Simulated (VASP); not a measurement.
# LiF (P6_3mc) in VASP: notebook, part 2 of 2

VASP 6.6.1. The steps go on from the part before.

### Step 3. Single point, LDA

This run uses another cell than the first one, of 9.26 Å³/atom, 0.995 times its volume.

File INCAR:

```
PREC = Accurate ; ENCUT = 520
EDIFF = 1E-6 ; ISMEAR = 0
SIGMA = 0.01 ; LREAL = F
LASPH = T ; NELM = 100
ALGO = Normal ; ISIF = 2
LWAVE = F ; LCHARG = F
GGA = CA ; NBANDS = 18
```

File KPOINTS:

```
Automatic mesh
0
Gamma
  9 9 6
```

File POSCAR:

```
LiF
1.0
    3.0305173268      0.0000000000      0.0000000000
   -1.5152586634      2.6245049916      0.0000000000
    0.0000000000      0.0000000000      4.6545873751
Li F
2 2
Direct
    0.3333333333      0.6666666667      0.3841155480
    0.6666666667      0.3333333333      0.8841155480
    0.3333333333      0.6666666667      0.9908824520
    0.6666666667      0.3333333333      0.4908824520
```

Potentials or basis: VASP PAW LDA potentials, release 64 (Li_sv, F).

The run is started by

```sh
$ cat potpaw_LDA.64/Li_sv/POTCAR potpaw_LDA.64/F/POTCAR > POTCAR
$ mpirun -np 1 vasp_std > vasp.out
```

It took 41 s on 1 thread of AMD EPYC 7R43 (Zen 3), shared host; peak memory 0.1 GiB.

The run converged. Its results:

| Quantity | Value |
| --- | --- |
| Free energy | -20.8100 eV |
| Band gap on the k mesh | 7.82 eV, direct |

Forces on the atoms (eV/Å):
```
Li   0.000  0.000  0.003
Li   0.000  0.000  0.003
F    0.000  0.000 -0.003
F    0.000  0.000 -0.003
```

Levels at points of the mesh, in eV from the valence-band top:
```csv
k point,band 6,band 7,band 8,band 9,band 10,band 11,band 12,band 13,band 14,band 15
"(0.00, 0.00, 0.00)",-0.63,-0.63,-0.24,-0.24,0.00,7.82,12.24,15.70,18.39,18.39
"(0.00, 0.00, 0.50)",-1.33,-0.44,-0.44,-0.44,-0.44,9.59,9.59,17.91,17.91,18.68
```

Caveat: the cutoff is under 1.25 times the usual one of these potentials, so pressure, stress and relaxed cells hold a basis-set (Pulay) error. A k mesh can miss the band edges.

### Step 4. Relaxation of the atoms, LDA (strain zz of +0.005)

File INCAR:

```
  PREC = Accurate
  ENCUT = 520
  EDIFF = 1E-7
  ISMEAR = 0
  SIGMA = 0.01
  LREAL = False
  LASPH = True
  NELM = 80
  ALGO = Normal
  ISIF = 2
  LWAVE = False
  LCHARG = False
  IBRION = 2
  NSW = 50
  EDIFFG = -0.002
```

File KPOINTS:

```
Automatic mesh
0
Gamma
  9 9 4
```

POSCAR, as its differences from that of step 3:

```diff
@@ -4,3 +4,3 @@
    -1.5152586634      2.6245049916      0.0000000000
-    0.0000000000      0.0000000000      4.6545873751
+    0.0000000000      0.0000000000      4.6778603120
 Li F
```

Potentials or basis: VASP PAW LDA potentials, release 64 (Li_sv, F).

The run is started by

```sh
$ cat potpaw_LDA.64/Li_sv/POTCAR potpaw_LDA.64/F/POTCAR > POTCAR
$ mpirun -np 1 vasp_std > vasp.out
```

OUTCAR:

```text
PREC = Accurate
   ENCUT = 520
   EDIFF = 1E-7
   ISMEAR = 0
   LREAL = False
   LASPH = True
   NELM = 80
   ISIF = 2
   IBRION = 2
   NSW = 50
   EDIFFG = -0.002

 ion  position               nearest neighbor table
   1  0.333  0.667  0.384-   4 1.82   4 1.82   4 1.82   3 1.84
   2  0.667  0.333  0.884-   3 1.82   3 1.82   3 1.82   4 1.84
   3  0.333  0.667  0.991-   2 1.82   2 1.82   2 1.82   1 1.84
   4  0.667  0.333  0.491-   1 1.82   1 1.82   1 1.82   2 1.84

  LATTYP: Found a hexagonal cell.
 ALAT       =     3.0305173268
 C/A-ratio  =     1.5435847440

  Lattice vectors:

 A1 = (   3.0305173268,   0.0000000000,   0.0000000000)
 A2 = (  -1.5152586634,   2.6245049916,   0.0000000000)
 A3 = (   0.0000000000,   0.0000000000,   4.6778603120)

Analysis of symmetry for initial positions (statically):
=====================================================================
 Subroutine PRICEL returns:
[... 273 lines left out ...]
  band No.  band energies     occupation
      1     -41.6028      2.00000
      2     -41.5362      2.00000
      3     -21.5791      2.00000
      4     -21.2819      2.00000
      5      -4.9158      2.00000
      6      -3.0154      2.00000
      7      -3.0154      2.00000
      8      -2.6324      2.00000
      9      -2.6324      2.00000
     10      -2.4092      2.00000
     11       5.3952      0.00000
     12       9.7730      0.00000
     13      13.2272      0.00000
     14      16.0000      0.00000
[... 377 lines left out ...]
      1     -41.5311      2.00000
      2     -41.5311      2.00000
      3     -21.3385      2.00000
      4     -21.3385      2.00000
      5      -4.6571      2.00000
      6      -3.8515      2.00000
      7      -3.8515      2.00000
      8      -3.7775      2.00000
      9      -2.9560      2.00000
     10      -2.9560      2.00000
     11       9.6585      0.00000
     12      10.4903      0.00000
     13      11.4952      0.00000
     14      11.4952      0.00000

 [... further k-points ...]
[... 5 lines left out ...]
  --------------------------------------------------------------------------------------
  -------------------------------------------------------------------------------------
  Total       -0.0960361     -0.0960361     -0.1218358      0.0000000      0.0000000      0.0000000
  in kB       -4.1355553     -4.1355553     -5.2465529      0.0000000      0.0000000      0.0000000
  external PRESSURE =      -4.5058879 kB  Pullay stress =       0.0000000 kB
[... 19 lines left out ...]
  FREE ENERGIE OF THE ION-ELECTRON SYSTEM (eV)
  ---------------------------------------------------
  free  energy   TOTEN  =       -20.8100521199 eV

  energy  without entropy=      -20.8100521199  energy(sigma->0) =      -20.81005212

 reached required accuracy - stopping structural energy minimisation
```

CONTCAR:

```text
LiF
   1.00000000000000
     3.0305173268000001    0.0000000000000000    0.0000000000000000
    -1.5152586634000000    2.6245049915999998    0.0000000000000000
     0.0000000000000000    0.0000000000000000    4.6778603120000000
  Li              F
     2     2
Direct
     0.3333333332999970    0.6666666667000030    0.3834270311938759
     0.6666666667000030    0.3333333332999970    0.8834270311938759
     0.3333333332999970    0.6666666667000030    0.9915709688061221
     0.6666666667000030    0.3333333332999970    0.4915709688061220

  0.00000000E+00  0.00000000E+00  0.00000000E+00
  0.00000000E+00  0.00000000E+00  0.00000000E+00
  0.00000000E+00  0.00000000E+00  0.00000000E+00
  0.00000000E+00  0.00000000E+00  0.00000000E+00
```

Wall time 57 s (1 thread of AMD EPYC 7R43 (Zen 3), shared host); peak memory 0.1 GiB.

What came out:

* Free energy: -20.8101 eV
* Energy gained by relaxing: 0.0 meV/atom
* Ionic steps: 3
* Band gap on the k mesh: 7.80 eV, direct

The path:
```csv
step,energy change (eV),largest force (eV/Å),pressure (GPa)
1,0.0000,0.0219,-0.46
2,-0.0001,0.0147,-0.46
3,-0.0001,0.0000,-0.45
```

Final structure:
```
Li F
1.0
     3.03052    0.00000    0.00000
    -1.51526    2.62450    0.00000
     0.00000    0.00000    4.67786
Li F
2 2
Cartesian
  0.0000 1.7497 1.7936
  1.5153 0.8748 4.1325
  0.0000 1.7497 4.6384
  1.5153 0.8748 2.2995
```

Levels at points of the mesh, in eV from the valence-band top:
```csv
k point,band 8,band 9,band 10,band 11,band 12,band 13
"(0.00, 0.00, 0.00)",-0.22,-0.22,0.00,7.80,12.18,15.64
"(0.00, 0.00, 0.50)",-0.42,-0.42,-0.42,9.56,9.56,17.85
```

Caveat: the cell differs from its parent crystal (strain zz of +0.005); the cutoff is under 1.25 times the usual one of these potentials, so pressure, stress and relaxed cells hold a basis-set (Pulay) error.

### Step 5. Overview

```tsv
task	cell	k mesh	gap on the mesh (eV)
single point	a = 3.031, b = 3.031, c = 4.678 Å, angles 90.0, 90.0, 120.0°, 4 atoms	9 × 9 × 4	7.81
single point	a = 3.031, b = 3.031, c = 4.655 Å, angles 90.0, 90.0, 120.0°, 4 atoms	9 × 9 × 6	7.82
relaxation of the atoms	atoms relaxed from a = 3.031, b = 3.031, c = 4.678 Å, angles 90.0, 90.0, 120.0°, 4 atoms	9 × 9 × 4	7.80
```

Alike in all rows: level LDA; potentials or basis VASP PAW LDA potentials, release 64 (Li_sv, F); no spin polarisation; cutoff (eV) 520; smearing gaussian 0.01 eV.

Caveats: the cutoff is under 1.25 times the usual one of these potentials, so pressure, stress and relaxed cells hold a basis-set (Pulay) error.

Absolute energies hang on the potentials; compare differences alone.
